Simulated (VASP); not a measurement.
# In3B (P4/mmm) in VASP: single point with PBE

Aim: the single point of In3B with PBE.

Everything below comes from runs of VASP 6.6.1. Logs are shortened: lines on timing, memory, paths and dates and some standing lists are left out, and cuts for length are marked.

### Step 1. The cell of the first run

Symmetry: P4/mmm, No. 123, tetragonal system. The conventional cell has a = 3.144 Å, b = 3.144 Å, c = 10.349 Å, α = 90.00°, β = 90.00°, γ = 90.00°. B (site symmetry 4/mmm) has 4 B at 3.14 Å and 8 In at 3.54 Å within 4.1 Å. Within 4.1 Å of In (site symmetry 4mm) lie 8 In at 3.14 to 3.29 Å and 4 B at 3.54 Å. In (site symmetry 4/mmm) has 12 In at 3.14 to 3.29 Å within 4.1 Å.

### Step 2. Single point, PBE (Tl replaced by B, lengths x 0.936, strained)

Input file INCAR:

```
PREC     = Accurate       # precision mode
ENCUT    = 520            # plane-wave cutoff, eV
EDIFF    = 1E-6           # SCF threshold, eV
ISMEAR   = 0              # smearing method
SIGMA    = 0.1            # smearing width, eV
LREAL    = False          # projectors in reciprocal space
LASPH    = True           # aspherical terms in the spheres
NELM     = 100            # most SCF steps
ALGO     = Normal         # electronic algorithm
ISIF     = 2              # what is computed and relaxed
LWAVE    = False          # write WAVECAR
LCHARG   = False          # write CHGCAR
GGA      = PE             # functional
NBANDS   = 29             # bands
```

Input file KPOINTS:

```
regular mesh
0
Gamma
  6 6 2
```

Input file POSCAR:

```
In3B
1.0
    3.1440277994      0.0000000000      0.0000000000
    0.0000000000      3.1440277994      0.0000000000
    0.0000000000      0.0000000000     10.3488589207
B In
1 3
Direct
    0.0000000000      0.0000000000      0.0000000000
    0.5000000000      0.5000000000      0.7342755000
    0.0000000000      0.0000000000      0.5000000000
    0.5000000000      0.5000000000      0.2657245000
```

Potentials or basis: VASP PAW PBE potentials, release 64 (B, In_d).

On the command line:

```sh
> cat potpaw_PBE.64/B/POTCAR potpaw_PBE.64/In_d/POTCAR > POTCAR
> mpirun -np 1 vasp_std > vasp.out
```

OUTCAR:

```text
PREC = Accurate
   ENCUT = 520
   EDIFF = 1E-6
   ISMEAR = 0
   LREAL = False
   LASPH = True
   NELM = 100
   ISIF = 2
   GGA = PE

 ion  position               nearest neighbor table
   1  0.000  0.000  0.000-
   2  0.500  0.500  0.734-   3 3.29   3 3.29   3 3.29   3 3.29
   3  0.000  0.000  0.500-   2 3.29   4 3.29   2 3.29   4 3.29   2 3.29   4 3.29   2 3.29   4 3.29

   4  0.500  0.500  0.266-   3 3.29   3 3.29   3 3.29   3 3.29

  LATTYP: Found a simple tetragonal cell.
 ALAT       =     3.1440277994
 C/A-ratio  =     3.2915926897

  Lattice vectors:

 A1 = (   3.1440277994,   0.0000000000,   0.0000000000)
 A2 = (   0.0000000000,   3.1440277994,   0.0000000000)
 A3 = (   0.0000000000,   0.0000000000,  10.3488589207)

Analysis of symmetry for initial positions (statically):
=====================================================================
 Subroutine PRICEL returns:
 Original cell was already a primitive cell.

 Routine SETGRP: Setting up the symmetry group for a
 simple tetragonal supercell.

 Subroutine GETGRP returns: Found 16 space group operations
 (whereof 16 operations were pure point group operations)
 out of a pool of 16 trial point group operations.

The static configuration has the point symmetry D_4h.

Analysis of symmetry for dynamics (positions and initial velocities):
=====================================================================
 Subroutine PRICEL returns:
 Original cell was already a primitive cell.

 Routine SETGRP: Setting up the symmetry group for a
 simple tetragonal supercell.

 Subroutine GETGRP returns: Found 16 space group operations
 (whereof 16 operations were pure point group operations)
 out of a pool of 16 trial point group operations.

The dynamic configuration has the point symmetry D_4h.

 Subroutine INISYM returns: Found 16 space group operations
 (whereof 16 operations are pure point group operations),
 and found     1 'primitive' translations

----------------------------------------------------------------------------------------

                                     Primitive cell

  volume of cell :     102.2975

  direct lattice vectors                    reciprocal lattice vectors
     3.144027799  0.000000000  0.000000000     0.318063345  0.000000000  0.000000000
     0.000000000  3.144027799  0.000000000     0.000000000  0.318063345  0.000000000
     0.000000000  0.000000000 10.348858921     0.000000000  0.000000000  0.096629011

  length of vectors
     3.144027799  3.144027799 10.348858921     0.318063345  0.318063345  0.096629011

  position of ions in fractional coordinates (direct lattice)
     0.000000000  0.000000000  0.000000000
     0.500000000  0.500000000  0.734275500
     0.000000000  0.000000000  0.500000000
     0.500000000  0.500000000  0.265724500

  ion indices of the primitive-cell ions
   primitive index   ion index
                 1           1
                 2           2
                 3           3
                 4           4

----------------------------------------------------------------------------------------

 KPOINTS: regular mesh

Automatic generation of k-mesh.
 Grid dimensions read from file:
 generate k-points for:    6    6    2

 Generating k-lattice:

  Cartesian coordinates                     Fractional coordinates (reciprocal lattice)
     0.053010558  0.000000000  0.000000000     0.166666667  0.000000000  0.000000000
     0.000000000  0.053010558  0.000000000     0.000000000  0.166666667  0.000000000
     0.000000000  0.000000000  0.048314505     0.000000000  0.000000000  0.500000000

  Length of vectors
     0.053010558  0.053010558  0.048314505

  Shift w.r.t. Gamma in fractional coordinates (k-lattice)
     0.000000000  0.000000000  0.000000000

 Subroutine IBZKPT returns following result:
 ===========================================

 Found     20 irreducible k-points:

 Following reciprocal coordinates:
            Coordinates               Weight
  0.000000  0.000000  0.000000      1.000000
  0.166667  0.000000  0.000000      4.000000
  0.333333  0.000000  0.000000      4.000000
  0.500000  0.000000  0.000000      2.000000
  0.166667  0.166667  0.000000      4.000000
  0.333333  0.166667  0.000000      8.000000
[... 12 lines left out ...]
  0.500000  0.333333  0.500000      4.000000
  0.500000  0.500000  0.500000      1.000000
   k-points           NKPTS =     20   k-points in BZ     NKDIM =     20   number of bands    NBANDS=     29
   number of dos      NEDOS =    301   number of ions     NIONS =      4
   total plane-waves  NPLWV =  46080
   dimension x,y,z NGX =    24 NGY =   24 NGZ =   80
   dimension x,y,z NGXF=    48 NGYF=   48 NGZF=  160
   ions per type =               1   3
   NGX,Y,Z   is equivalent  to a cutoff of  12.69, 12.69, 12.85 a.u.
   NGXF,Y,Z  is equivalent  to a cutoff of  25.38, 25.38, 25.70 a.u.
 SYSTEM =  unknown system
   PREC   = accura    normal or accurate (medium, high low for compatibility)
   ISTART =      0    job   : 0-new  1-cont  2-samecut
   ICHARG =      2    charge: 1-file 2-atom 10-const
   ISPIN  =      1    spin polarized calculation?
   LNONCOLLINEAR =      F non collinear calculations
   LSORBIT =      F    spin-orbit coupling
   LASPH  =      T    aspherical Exc in radial PAW
   ENCUT  =  520.0 eV  38.22 Ry    6.18 a.u.   5.85  5.85 19.24*2*pi/ulx,y,z
   NELM   =    100;   NELMIN=  2; NELMDL= -5     # of ELM steps
   EDIFF  = 0.1E-05   stopping-criterion for ELM
   LREAL  =      F    real-space projection
   EDIFFG = 0.1E-04   stopping-criterion for IOM
   NSW    =      0    number of steps for IOM
   IBRION =     -1    ionic relax: 0-MD 1-quasi-New 2-CG
   NFREE  =      0    steps in history (QN), initial steepest desc. (CG)
   ISIF   =      2    stress and relaxation
   ISYM   =      2    0-nonsym 1-usesym 2-fastsym
   POTIM  = 0.5000    time-step for ionic-motion
   TEBEG  =    0.0;   TEEND  =   0.0 temperature during run
   PSTRESS=    0.0 pullay stress
   NELECT =      42.0000    total number of electrons
   NUPDOWN=      -1.0000    fix difference up-down
   EMIN   =  10.00;   EMAX   =-10.00  energy-range for DOS
   EFERMI =   0.00;   METHOD = LEGACY
   ISMEAR =     0;   SIGMA  =   0.10  broadening in eV -4-tet -1-fermi 0-gaus
   EFERMI_NEDOS =   21; number of points for ismear=-14 and -15
   IALGO  =     38    algorithm
   IMIX   =      4    mixing-type and parameters
     AMIX     =   0.40;   BMIX     =  1.00
     AMIX_MAG =   1.60;   BMIX_MAG =  1.00
  volume/ion in A,a.u.               =      25.57       172.58
  Fermi-wavevector in a.u.,A,eV,Ry     =   1.216754  2.299332 20.143300  1.480491
  Thomas-Fermi vector in A             =   2.352098
   LORBIT       =      0    0 simple, 1 ext, 2 COOP (PROOUT), +10 PAW based schemes
   GGA     = PE    functional components
   LHFCALC =     F    Hartree Fock is set to
   AEXX    =    0.0000 exact exchange contribution
   IVDW    =     0    specifies the selected vdW correction
   LEPSILON=     F    determine dielectric tensor
   LRPA    =     F    only Hartree local field effects (RPA)
 non-spin polarized calculation
 Gauss-broadening in eV      SIGMA  =   0.10
  energy-cutoff  :      520.00
  volume of cell :      102.30
 maximum number of plane-waves:      2824
 NGX is ok and might be reduce to    24
   NGX = 11   NGY = 11   NGZ = 39

 number of electron      42.0000017 magnetization

 Free energy of the ion-electron system (eV)
  ---------------------------------------------------
  ext. energy  EPLUGINS =         0.00000000
  ---------------------------------------------------
  free energy    TOTEN  =        -9.81010452 eV

  energy without entropy =       -9.79762333  energy(sigma->0) =       -9.80386392

 E-fermi :   5.5770     XC(G=0):  -9.6536

 val. band max:        5.5548831812   @ k =   0.5000   0.5000   0.0000
 cond. band min:       5.6477575077   @ k =   0.5000   0.0000   0.0000
 fundamental gap:      0.0928743265
 Fermi energy:         5.5769536880

 k-point     1 :       0.0000    0.0000    0.0000
  band No.  band energies     occupation
      1      -9.4514      2.00000
      2      -9.3453      2.00000
      3      -9.2896      2.00000
      4      -9.2728      2.00000
      5      -9.1065      2.00000
      6      -9.0440      2.00000
[... 21 lines left out ...]
     28      13.1622      0.00000
     29      14.6045      0.00000

 k-point     2 :       0.1667    0.0000    0.0000
  band No.  band energies     occupation
      1      -9.3798      2.00000
      2      -9.2820      2.00000
      3      -9.2291      2.00000
      4      -9.2101      2.00000
      5      -9.1121      2.00000
      6      -9.0316      2.00000
[... 21 lines left out ...]
     28      12.4455      0.00000
     29      13.7308      0.00000

 k-point     3 :       0.3333    0.0000    0.0000
  band No.  band energies     occupation
      1      -9.2905      2.00000
      2      -9.2214      2.00000
      3      -9.1813      2.00000
      4      -9.1730      2.00000
      5      -9.1251      2.00000
      6      -9.0245      2.00000
[... 21 lines left out ...]
     28      11.4013      0.00000
     29      13.4304      0.00000

 k-point     4 :       0.5000    0.0000    0.0000
  band No.  band energies     occupation
      1      -9.2483      2.00000
      2      -9.2325      2.00000
      3      -9.1859      2.00000
      4      -9.1776      2.00000
      5      -9.1553      2.00000
      6      -9.0696      2.00000
[... 21 lines left out ...]
     28      12.0595      0.00000
     29      15.3920      0.00000

 k-point     5 :       0.1667    0.1667    0.0000
  band No.  band energies     occupation
      1      -9.2784      2.00000
      2      -9.2039      2.00000
      3      -9.1851      2.00000
      4      -9.1403      2.00000
      5      -9.0902      2.00000
      6      -9.0876      2.00000
[... 21 lines left out ...]
     28      10.5982      0.00000
     29      12.4738      0.00000
[... 382 lines left out ...]
     28      10.8329      0.00000
     29      11.8684      0.00000

 k-point    18 :       0.3333    0.3333    0.5000
  band No.  band energies     occupation
      1      -9.2536      2.00000
      2      -9.2236      2.00000
      3      -9.2055      2.00000
      4      -9.1559      2.00000
      5      -9.0656      2.00000
      6      -9.0143      2.00000
[... 21 lines left out ...]
     28       9.0529      0.00000
     29       9.6128      0.00000

 k-point    19 :       0.5000    0.3333    0.5000
  band No.  band energies     occupation
      1      -9.2869      2.00000
      2      -9.2703      2.00000
      3      -9.2475      2.00000
      4      -9.2050      2.00000
      5      -9.1220      2.00000
      6      -9.0577      2.00000
[... 21 lines left out ...]
     28       8.7087      0.00000
     29       9.7794      0.00000

 k-point    20 :       0.5000    0.5000    0.5000
  band No.  band energies     occupation
      1      -9.3167      2.00000
      2      -9.3167      2.00000
      3      -9.3041      2.00000
      4      -9.2559      2.00000
      5      -9.1827      2.00000
      6      -9.0368      2.00000
[... 21 lines left out ...]
     28       7.9332      0.00000
     29       8.1511      0.00000

------------------------ aborting loop because EDIFF is reached ----------------------------------------

  FORCE on cell =-STRESS in cart. coord.  units (eV):
  Direction    XX          YY          ZZ          XY          YZ          ZX
  --------------------------------------------------------------------------------------
  -------------------------------------------------------------------------------------
  Total       -0.2304667     -0.2304667     -2.7792049      0.0000000      0.0000000     -0.0000000
  in kB       -3.6095541     -3.6095541    -43.5277203      0.0000000      0.0000000     -0.0000000
  external PRESSURE =     -16.9156095 kB  Pullay stress =       0.0000000 kB

 VOLUME and BASIS-vectors are now :
 -----------------------------------------------------------------------------
  energy-cutoff  :      520.00
  volume of cell :      102.30
      direct lattice vectors                 reciprocal lattice vectors
     3.144027799  0.000000000  0.000000000     0.318063345  0.000000000  0.000000000
     0.000000000  3.144027799  0.000000000     0.000000000  0.318063345  0.000000000
     0.000000000  0.000000000 10.348858921     0.000000000  0.000000000  0.096629011

 POSITION                                       TOTAL-FORCE (eV/Angst)
 -----------------------------------------------------------------------------------
      0.00000      0.00000      0.00000         0.000000     -0.000000      0.000000
      1.57201      1.57201      7.59891        -0.000000     -0.000000      0.891652
      0.00000      0.00000      5.17443         0.000000     -0.000000      0.000000
      1.57201      1.57201      2.74995        -0.000000      0.000000     -0.891652
 -----------------------------------------------------------------------------------
    total drift:                                0.000000      0.000000     -0.000000

  FREE ENERGIE OF THE ION-ELECTRON SYSTEM (eV)
  ---------------------------------------------------
  free  energy   TOTEN  =        -9.8101045171 eV

  energy  without entropy=       -9.7976233309  energy(sigma->0) =       -9.80386392
```

Run time: 50 s. Hardware: 1 thread of AMD EPYC 7R43 (Zen 3), shared host; peak memory 0.19 GiB.

Results:

- Free energy: -9.8101 eV
- Pressure: -1.7 GPa
- Largest force: 0.892 eV/Å
- Band gap on the k mesh: zero (bands 21 and 22 overlap by 3.85 eV)

Forces on the atoms (eV/Å):
```
B    0.000  0.000  0.000
In   0.000  0.000  0.892
In   0.000  0.000  0.000
In   0.000  0.000 -0.892
```

Levels at points of the mesh, in eV from the Fermi level:
```
           k point  band 17  band 18  band 19  band 20  band 21  band 22  band 23  band 24  band 25  band 26
(0.00, 0.00, 0.00)    -7.91    -7.10    -3.91    -2.53     2.56     3.38     3.38     3.87     5.86     5.86
(0.50, 0.00, 0.00)    -5.39    -4.65    -4.06    -3.21    -2.46     0.07     0.29     0.85     1.98     4.03
(0.50, 0.50, 0.00)    -1.63    -1.63    -1.11    -0.93    -0.52    -0.02    -0.02     0.20     0.20     1.42
(0.00, 0.00, 0.50)    -8.26    -6.12    -5.35    -0.44     0.15     3.39     3.39     5.54     5.78     5.78
(0.50, 0.00, 0.50)    -5.31    -5.03    -4.29    -2.60    -1.40    -1.29    -1.16     2.31     3.54     4.03
(0.50, 0.50, 0.50)    -1.52    -1.52    -1.12    -0.88    -0.66    -0.66    -0.60     1.09     1.09     1.57
```

Caveat: the cell differs from its parent crystal (Tl replaced by B, lengths x 0.936, strained); spin-orbit coupling is left out, which moves the levels of the heavy elements.
